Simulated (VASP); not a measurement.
# Cu (Copper): pressure against volume scale, fitted and tested on a withheld row

System: Cu (Copper), 1 Cu in the cell, space group Fm-3m. From the study “Cu (Copper) with PBE: from relaxation to properties”.

Method: PBE; plane waves and PAW (Cu) (VASP 6.6.1). Settings shared by all rows: PAW datasets (Cu), PAW release PBE 64, 9×9×9 k-mesh, ENCUT 400 eV, ISMEAR 1, SIGMA 0.2 eV. The k-sampling is coarse for a metal, so the Fermi level, pressures and the shape of the cell carry errors. All values are for a static lattice at zero temperature.

Results; the value marked ? is withheld:

```tsv
volume scale	pressure (GPa)
0.94	10.26
0.96	6.44
0.98	3.03
1	?
1.02	-2.64
1.04	-5.00
1.06	-7.11
```

**Question.** What pressure should the row at volume scale = 1 hold? Fit a suitable law to the other rows.

**Law.** The bulk modulus is B = −dP/d ln V, and it changes with volume, so the pressure is fitted as a parabola in u = ln(V/1). In symbols, P = c0 + c1 u + c2 u², with pressure in GPa.

**Fit.** Least squares on 6 rows gives c0 = 0.025399, c1 = -142.895 and c2 = 358.566.

```tsv
volume scale	u	computed	fit	computed − fit
0.94	-0.061875	10.26	10.240	0.020
0.96	-0.040822	6.44	6.456	-0.016
0.98	-0.020203	3.03	3.059	-0.029
1.02	0.019803	-2.64	-2.664	0.024
1.04	0.039221	-5.00	-5.027	0.027
1.06	0.058269	-7.11	-7.084	-0.026
```

At V = 1, where u = 0, the slope gives B = −dP/d ln V = 143 GPa. The fit crosses zero pressure at u = 1.8e-4, V = 1.

**Prediction.** At volume scale = 1, u = 0, so the law predicts 0.025 GPa. The computed value is 0.03 GPa, within one unit of its last digit of the prediction. The row lies between fitted rows, so this is an interpolation. The miss is of the size of the rounding of the printed values.

Wall times in the study that this comes from, which may hold more runs than are used here (VASP, SCF, PBE, Cu, 1 atom, k-mesh 9×9×9, cutoff 400 eV): 4 runs, 2.4 to 3.8 s each, on 2 MPI ranks of Intel Xeon Platinum 8259CL at 2.50GHz (Skylake/Cascade Lake), shared host.

[Lines on the potential files, build, host, timing and source positions are cut from VASP's logs without a mark.]

[Logs are printed without paths, hosts, clocks, repeated set-up lines and the standing remarks that a program may print on its own settings, such as how far it seeks lower states.]

[Hosts, paths, dates, database ids (printed as entryN), source tags and the programs' standing remarks are cut or masked in the printed files.]

[A measured line is paired with the nearest computed mode of its activity, which favours agreement.]

[In band tables of VASP the shares of atoms and orbitals are scaled to a sum of 1 inside the atoms' spheres.]
